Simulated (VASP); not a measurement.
# TaO2 (P4_2/mnm) in VASP: further runs

TaO2 is run at these levels: r2SCAN; tasks: single point.

All numbers are computed with VASP 6.6.1; they aren't measurements. Logs are shortened: lines on timing, memory, paths and dates and some standing lists are left out, and cuts for length are marked.

## Step 1: The cell of the first run

Symmetry: P4_2/mnm, No. 136, tetragonal system. Conventional cell: a = 4.780 Å, b = 4.780 Å, c = 2.706 Å, α = 90.00°, β = 90.00°, γ = 90.00°. Within 2.5 Å of Ta (site symmetry mmm) lie 6 O at 1.91 to 2.00 Å. O (site symmetry m2m) has 3 Ta at 1.91 to 2.00 Å within 2.5 Å.

## Step 2: Single point, r2SCAN (10.30 Å³/atom)

POSCAR

```
TaO2
1.0
    4.7796210493      0.0000000000      0.0000000000
    0.0000000000      4.7796210493      0.0000000000
    0.0000000000      0.0000000000      2.7060111469
Ta O
2 4
Direct
    0.0000000000      0.0000000000      0.5000000000
    0.5000000000      0.5000000000      0.0000000000
    0.7175881101      0.2824118899      0.5000000000
    0.2824118899      0.7175881101      0.5000000000
    0.2175881101      0.2175881101      0.0000000000
    0.7824118899      0.7824118899      0.0000000000
```

INCAR.step1

```
SYSTEM = TaO2
  PREC = Accurate
  ENCUT = 520
  ISMEAR = 0
  SIGMA = 0.1
  LREAL = .False.
  LASPH = .True.
  NELM = 80
  NBANDS = 32
  GGA = PE
  ALGO = Normal
  EDIFF = 1E-4
  LWAVE = .True.
  LCHARG = .False.
```

INCAR.step2

```
SYSTEM = TaO2
  PREC = Accurate
  ENCUT = 520
  EDIFF = 1E-6
  ISMEAR = 0
  SIGMA = 0.1
  LREAL = .False.
  LASPH = .True.
  NELM = 80
  ALGO = Normal
  ISIF = 2
  LWAVE = .False.
  LCHARG = .False.
  METAGGA = R2SCAN
  LMIXTAU = .True.
  NBANDS = 32
  ISTART = 1
```

KPOINTS

```
Automatic mesh
0
Gamma
  8 8 12
  0 0 0
```

Potentials or basis: VASP PAW PBE potentials, release 64 (Ta_pv, O).

The run is started by

```console
> cat potpaw_PBE.64/Ta_pv/POTCAR potpaw_PBE.64/O/POTCAR > POTCAR
> cp INCAR.step1 INCAR
> mpirun -np 1 vasp_std > vasp.out
> cp INCAR.step2 INCAR
> mpirun -np 1 vasp_std > vasp.out
```

OUTCAR:

```text
SYSTEM = TaO2
   PREC = Accurate
   ENCUT = 520
   EDIFF = 1E-6
   ISMEAR = 0
   LREAL = .False.
   LASPH = .True.
   NELM = 80
   ISIF = 2
   METAGGA = R2SCAN
   ISTART = 1

 ion  position               nearest neighbor table
   1  0.000  0.000  0.500-   3 1.91   4 1.91   5 2.00   6 2.00   5 2.00   6 2.00
   2  0.500  0.500  0.000-   5 1.91   6 1.91   3 2.00   4 2.00   3 2.00   4 2.00
   3  0.718  0.282  0.500-   1 1.91   2 2.00   2 2.00
   4  0.282  0.718  0.500-   1 1.91   2 2.00   2 2.00
   5  0.218  0.218  0.000-   2 1.91   1 2.00   1 2.00
   6  0.782  0.782  0.000-   2 1.91   1 2.00   1 2.00

  LATTYP: Found a simple tetragonal cell.
 ALAT       =     4.7796210493
 C/A-ratio  =     0.5661560025

  Lattice vectors:

 A1 = (   4.7796210493,   0.0000000000,   0.0000000000)
 A2 = (   0.0000000000,   4.7796210493,   0.0000000000)
 A3 = (   0.0000000000,   0.0000000000,   2.7060111469)

Analysis of symmetry for initial positions (statically):
=====================================================================
 Subroutine PRICEL returns:
 Original cell was already a primitive cell.

 Routine SETGRP: Setting up the symmetry group for a
 simple tetragonal supercell.

 Subroutine GETGRP returns: Found 16 space group operations
 (whereof  8 operations were pure point group operations)
 out of a pool of 16 trial point group operations.

The static configuration has the point symmetry D_2h.
 The point group associated with its full space group is D_4h.

Analysis of symmetry for dynamics (positions and initial velocities):
=====================================================================
 Subroutine PRICEL returns:
 Original cell was already a primitive cell.

 Routine SETGRP: Setting up the symmetry group for a
 simple tetragonal supercell.

 Subroutine GETGRP returns: Found 16 space group operations
 (whereof  8 operations were pure point group operations)
 out of a pool of 16 trial point group operations.

The dynamic configuration has the point symmetry D_2h.
 The point group associated with its full space group is D_4h.

 Subroutine INISYM returns: Found 16 space group operations
 (whereof  8 operations are pure point group operations),
 and found     1 'primitive' translations

----------------------------------------------------------------------------------------

                                     Primitive cell

  volume of cell :      61.8182

  direct lattice vectors                    reciprocal lattice vectors
     4.779621049  0.000000000  0.000000000     0.209221608  0.000000000  0.000000000
     0.000000000  4.779621049  0.000000000     0.000000000  0.209221608  0.000000000
     0.000000000  0.000000000  2.706011147     0.000000000  0.000000000  0.369547628

  length of vectors
     4.779621049  4.779621049  2.706011147     0.209221608  0.209221608  0.369547628

  position of ions in fractional coordinates (direct lattice)
     0.000000000  0.000000000  0.500000000
     0.500000000  0.500000000  0.000000000
     0.717588110  0.282411890  0.500000000
     0.282411890  0.717588110  0.500000000
     0.217588110  0.217588110  0.000000000
     0.782411890  0.782411890  0.000000000

  ion indices of the primitive-cell ions
   primitive index   ion index
                 1           1
                 2           2
                 3           3
                 4           4
                 5           5
                 6           6

----------------------------------------------------------------------------------------

 KPOINTS: Automatic mesh

Automatic generation of k-mesh.
 Grid dimensions read from file:
 generate k-points for:    8    8   12

 Generating k-lattice:

  Cartesian coordinates                     Fractional coordinates (reciprocal lattice)
     0.026152701  0.000000000  0.000000000     0.125000000  0.000000000  0.000000000
     0.000000000  0.026152701  0.000000000     0.000000000  0.125000000  0.000000000
     0.000000000  0.000000000  0.030795636     0.000000000  0.000000000  0.083333333

  Length of vectors
     0.026152701  0.026152701  0.030795636

  Shift w.r.t. Gamma in fractional coordinates (k-lattice)
     0.000000000  0.000000000  0.000000000

 Subroutine IBZKPT returns following result:
 ===========================================

 Found    105 irreducible k-points:

 Following reciprocal coordinates:
            Coordinates               Weight
  0.000000  0.000000  0.000000      1.000000
  0.125000  0.000000  0.000000      4.000000
  0.250000  0.000000  0.000000      4.000000
  0.375000  0.000000  0.000000      4.000000
  0.500000  0.000000  0.000000      2.000000
  0.125000  0.125000  0.000000      4.000000
[... 16 lines left out ...]
  0.375000  0.125000  0.083333     16.000000
  0.500000  0.125000  0.083333      8.000000
 [... further k-points ...]
   k-points           NKPTS =    105   k-points in BZ     NKDIM =    105   number of bands    NBANDS=     32
   number of dos      NEDOS =    301   number of ions     NIONS =      6
   total plane-waves  NPLWV =  25920
   dimension x,y,z NGX =    36 NGY =   36 NGZ =   20
   dimension x,y,z NGXF=    72 NGYF=   72 NGZF=   40
   ions per type =               2   4
   NGX,Y,Z   is equivalent  to a cutoff of  12.52, 12.52, 12.29 a.u.
   NGXF,Y,Z  is equivalent  to a cutoff of  25.04, 25.04, 24.57 a.u.
 SYSTEM =  TaO2
   PREC   = accura    normal or accurate (medium, high low for compatibility)
   ISTART =      1    job   : 0-new  1-cont  2-samecut
   ICHARG =      0    charge: 1-file 2-atom 10-const
   ISPIN  =      1    spin polarized calculation?
   LNONCOLLINEAR =      F non collinear calculations
   LSORBIT =      F    spin-orbit coupling
   LASPH  =      T    aspherical Exc in radial PAW
   ENCUT  =  520.0 eV  38.22 Ry    6.18 a.u.   8.89  8.89  5.03*2*pi/ulx,y,z
   NELM   =     80;   NELMIN=  2; NELMDL=  0     # of ELM steps
   EDIFF  = 0.1E-05   stopping-criterion for ELM
   LREAL  =      F    real-space projection
   EDIFFG = 0.1E-04   stopping-criterion for IOM
   NSW    =      0    number of steps for IOM
   IBRION =     -1    ionic relax: 0-MD 1-quasi-New 2-CG
   NFREE  =      0    steps in history (QN), initial steepest desc. (CG)
   ISIF   =      2    stress and relaxation
   ISYM   =      2    0-nonsym 1-usesym 2-fastsym
   POTIM  = 0.5000    time-step for ionic-motion
   TEBEG  =    0.0;   TEEND  =   0.0 temperature during run
   PSTRESS=    0.0 pullay stress
   NELECT =      46.0000    total number of electrons
   NUPDOWN=      -1.0000    fix difference up-down
   EMIN   =  10.00;   EMAX   =-10.00  energy-range for DOS
   EFERMI =   0.00;   METHOD = LEGACY
   ISMEAR =     0;   SIGMA  =   0.10  broadening in eV -4-tet -1-fermi 0-gaus
   EFERMI_NEDOS =   21; number of points for ismear=-14 and -15
   IALGO  =     38    algorithm
   IMIX   =      4    mixing-type and parameters
     AMIX     =   0.40;   BMIX     =  1.00
     AMIX_MAG =   1.60;   BMIX_MAG =  1.00
  volume/ion in A,a.u.               =      10.30        69.53
  Fermi-wavevector in a.u.,A,eV,Ry     =   1.483504  2.803415 29.943470  2.200783
  Thomas-Fermi vector in A             =   2.597157
   LORBIT       =      0    0 simple, 1 ext, 2 COOP (PROOUT), +10 PAW based schemes
   METAGGA = R2SCAN    functional components
   LHFCALC =     F    Hartree Fock is set to
   AEXX    =    0.0000 exact exchange contribution
   IVDW    =     0    specifies the selected vdW correction
   LEPSILON=     F    determine dielectric tensor
   LRPA    =     F    only Hartree local field effects (RPA)
 non-spin polarized calculation
 Gauss-broadening in eV      SIGMA  =   0.10
  energy-cutoff  :      520.00
  volume of cell :       61.82
 maximum number of plane-waves:      1700
 NGX is ok and might be reduce to    36
   NGX = 17   NGY = 17   NGZ = 11

 number of electron      45.9999988 magnetization

 Free energy of the ion-electron system (eV)
  ---------------------------------------------------
  ext. energy  EPLUGINS =         0.00000000
  ---------------------------------------------------
  free energy    TOTEN  =      -136.69335975 eV

  energy without entropy =     -136.68676503  energy(sigma->0) =     -136.69006239

 E-fermi :   7.0752     XC(G=0): -12.9635

 val. band max:        7.0576169361   @ k =   0.3750   0.0000   0.3333
 cond. band min:       7.0774651686   @ k =   0.3750   0.2500   0.4167
 fundamental gap:      0.0198482325
 Fermi energy:         7.0751716792

 k-point     1 :       0.0000    0.0000    0.0000
  band No.  band energies     occupation
      1     -30.9002      2.00000
      2     -30.9002      2.00000
      3     -30.4384      2.00000
      4     -30.4384      2.00000
      5     -29.7631      2.00000
      6     -29.7110      2.00000
[... 24 lines left out ...]
     31      14.6260      0.00000
     32      14.6260      0.00000

 k-point     2 :       0.1250    0.0000    0.0000
  band No.  band energies     occupation
      1     -30.8907      2.00000
      2     -30.8900      2.00000
      3     -30.4506      2.00000
      4     -30.4499      2.00000
      5     -29.7611      2.00000
      6     -29.7130      2.00000
[... 24 lines left out ...]
     31      14.4821      0.00000
     32      14.5014      0.00000

 k-point     3 :       0.2500    0.0000    0.0000
  band No.  band energies     occupation
      1     -30.8651      2.00000
      2     -30.8631      2.00000
      3     -30.4826      2.00000
      4     -30.4803      2.00000
      5     -29.7555      2.00000
      6     -29.7186      2.00000
[... 24 lines left out ...]
     31      14.1149      0.00000
     32      14.1710      0.00000

 k-point     4 :       0.3750    0.0000    0.0000
  band No.  band energies     occupation
      1     -30.8339      2.00000
      2     -30.8317      2.00000
      3     -30.5189      2.00000
      4     -30.5165      2.00000
      5     -29.7470      2.00000
      6     -29.7271      2.00000
[... 24 lines left out ...]
     31      13.7106      0.00000
     32      13.7717      0.00000

 k-point     5 :       0.5000    0.0000    0.0000
  band No.  band energies     occupation
      1     -30.8175      2.00000
      2     -30.8175      2.00000
      3     -30.5350      2.00000
      4     -30.5350      2.00000
      5     -29.7370      2.00000
      6     -29.7370      2.00000
[... 584 lines left out ...]
     31      14.0675      0.00000
     32      14.5507      0.00000

 k-point    22 :       0.2500    0.1250    0.0833
  band No.  band energies     occupation
      1     -30.8785      2.00000
      2     -30.8191      2.00000
      3     -30.4969      2.00000
      4     -30.4294      2.00000
      5     -29.8724      2.00000
      6     -29.8408      2.00000
[... 24 lines left out ...]
     31      13.6829      0.00000
     32      14.3776      0.00000

 k-point    23 :       0.3750    0.1250    0.0833
  band No.  band energies     occupation
      1     -30.8551      2.00000
      2     -30.8082      2.00000
      3     -30.5106      2.00000
      4     -30.4580      2.00000
      5     -29.8647      2.00000
      6     -29.8475      2.00000
[... 24 lines left out ...]
     31      13.5660      0.00000
     32      13.9773      0.00000

 k-point    24 :       0.5000    0.1250    0.0833
  band No.  band energies     occupation
      1     -30.8253      2.00000
      2     -30.8253      2.00000
      3     -30.4924      2.00000
      4     -30.4924      2.00000
      5     -29.8558      2.00000
      6     -29.8558      2.00000
[... 24 lines left out ...]
     31      13.5955      0.00000
     32      13.5955      0.00000

 [... further k-points ...]

------------------------ aborting loop because EDIFF is reached ----------------------------------------

  FORCE on cell =-STRESS in cart. coord.  units (eV):
  Direction    XX          YY          ZZ          XY          YZ          ZX
  --------------------------------------------------------------------------------------
  -------------------------------------------------------------------------------------
  Total       19.0161746     19.0161746     19.1097850     -0.0000000      0.0000000      0.0000000
  in kB      492.8527978    492.8527978    495.2789529     -0.0000000      0.0000000      0.0000000
  external PRESSURE =     493.6615162 kB  Pullay stress =       0.0000000 kB

 VOLUME and BASIS-vectors are now :
 -----------------------------------------------------------------------------
  energy-cutoff  :      520.00
  volume of cell :       61.82
      direct lattice vectors                 reciprocal lattice vectors
     4.779621049  0.000000000  0.000000000     0.209221608  0.000000000  0.000000000
     0.000000000  4.779621049  0.000000000     0.000000000  0.209221608  0.000000000
     0.000000000  0.000000000  2.706011147     0.000000000  0.000000000  0.369547628

 POSITION                                       TOTAL-FORCE (eV/Angst)
 -----------------------------------------------------------------------------------
      0.00000      0.00000      1.35301        -0.000000      0.000000      0.000000
      2.38981      2.38981      0.00000        -0.000000      0.000000      0.000000
      3.42980      1.34982      1.35301        -0.007738      0.007738      0.000000
      1.34982      3.42980      1.35301         0.007738     -0.007738      0.000000
      1.03999      1.03999      0.00000        -0.007738     -0.007738      0.000000
      3.73963      3.73963      0.00000         0.007738      0.007738      0.000000
 -----------------------------------------------------------------------------------
    total drift:                                0.000000      0.000000      0.000000

  FREE ENERGIE OF THE ION-ELECTRON SYSTEM (eV)
  ---------------------------------------------------
  free  energy   TOTEN  =      -136.6933597469 eV

  energy  without entropy=     -136.6867650339  energy(sigma->0) =     -136.69006239
```

It took 5.4 min on 1 thread of Intel Xeon Platinum 8488C (Sapphire Rapids), shared host; peak memory 0.29 GiB.

What came out:

```yaml
Free_energy: -136.6934 eV
Pressure: 49.4 GPa
Largest_force: 0.011 eV/Å
Band_gap_on_the_k_mesh: zero (bands 23 and 24 overlap by 3.66 eV)
```

Forces in eV/Å, atoms in the order of the input:
```
Ta   0.000  0.000  0.000
Ta   0.000  0.000  0.000
O   -0.008  0.008  0.000
O    0.008 -0.008  0.000
O   -0.008 -0.008  0.000
O    0.008  0.008  0.000
```

Stress tensor (GPa, compression positive):
```
49.29  0.00  0.00
 0.00 49.29  0.00
 0.00  0.00 49.53
```

Levels at points of the mesh, in eV from the Fermi level:
```tsv
k point	band 22	band 23	band 24	band 25	band 26	band 27
(0.00, 0.00, 0.00)	-3.91	-2.47	-1.95	0.57	2.39	2.39
(0.50, 0.00, 0.00)	-4.80	-1.24	-1.24	2.86	2.86	3.45
(0.50, 0.50, 0.00)	-4.73	-2.26	-2.26	2.47	2.47	3.41
(0.00, 0.00, 0.50)	-5.29	1.38	1.38	2.15	2.15	5.43
(0.50, 0.00, 0.50)	-5.22	-0.61	-0.61	2.79	2.79	5.55
(0.50, 0.50, 0.50)	-4.71	0.81	0.81	1.50	1.50	5.42
```

Caveat: the cell stands under pressure; the PAW data sets were made with another functional, which shifts forces and pressure a little; spin-orbit coupling is left out, which moves the levels of the heavy elements.

(Continued in part 2 of 2.)

The gap in the log of VASP goes by the Fermi energy; the results here count the filled bands.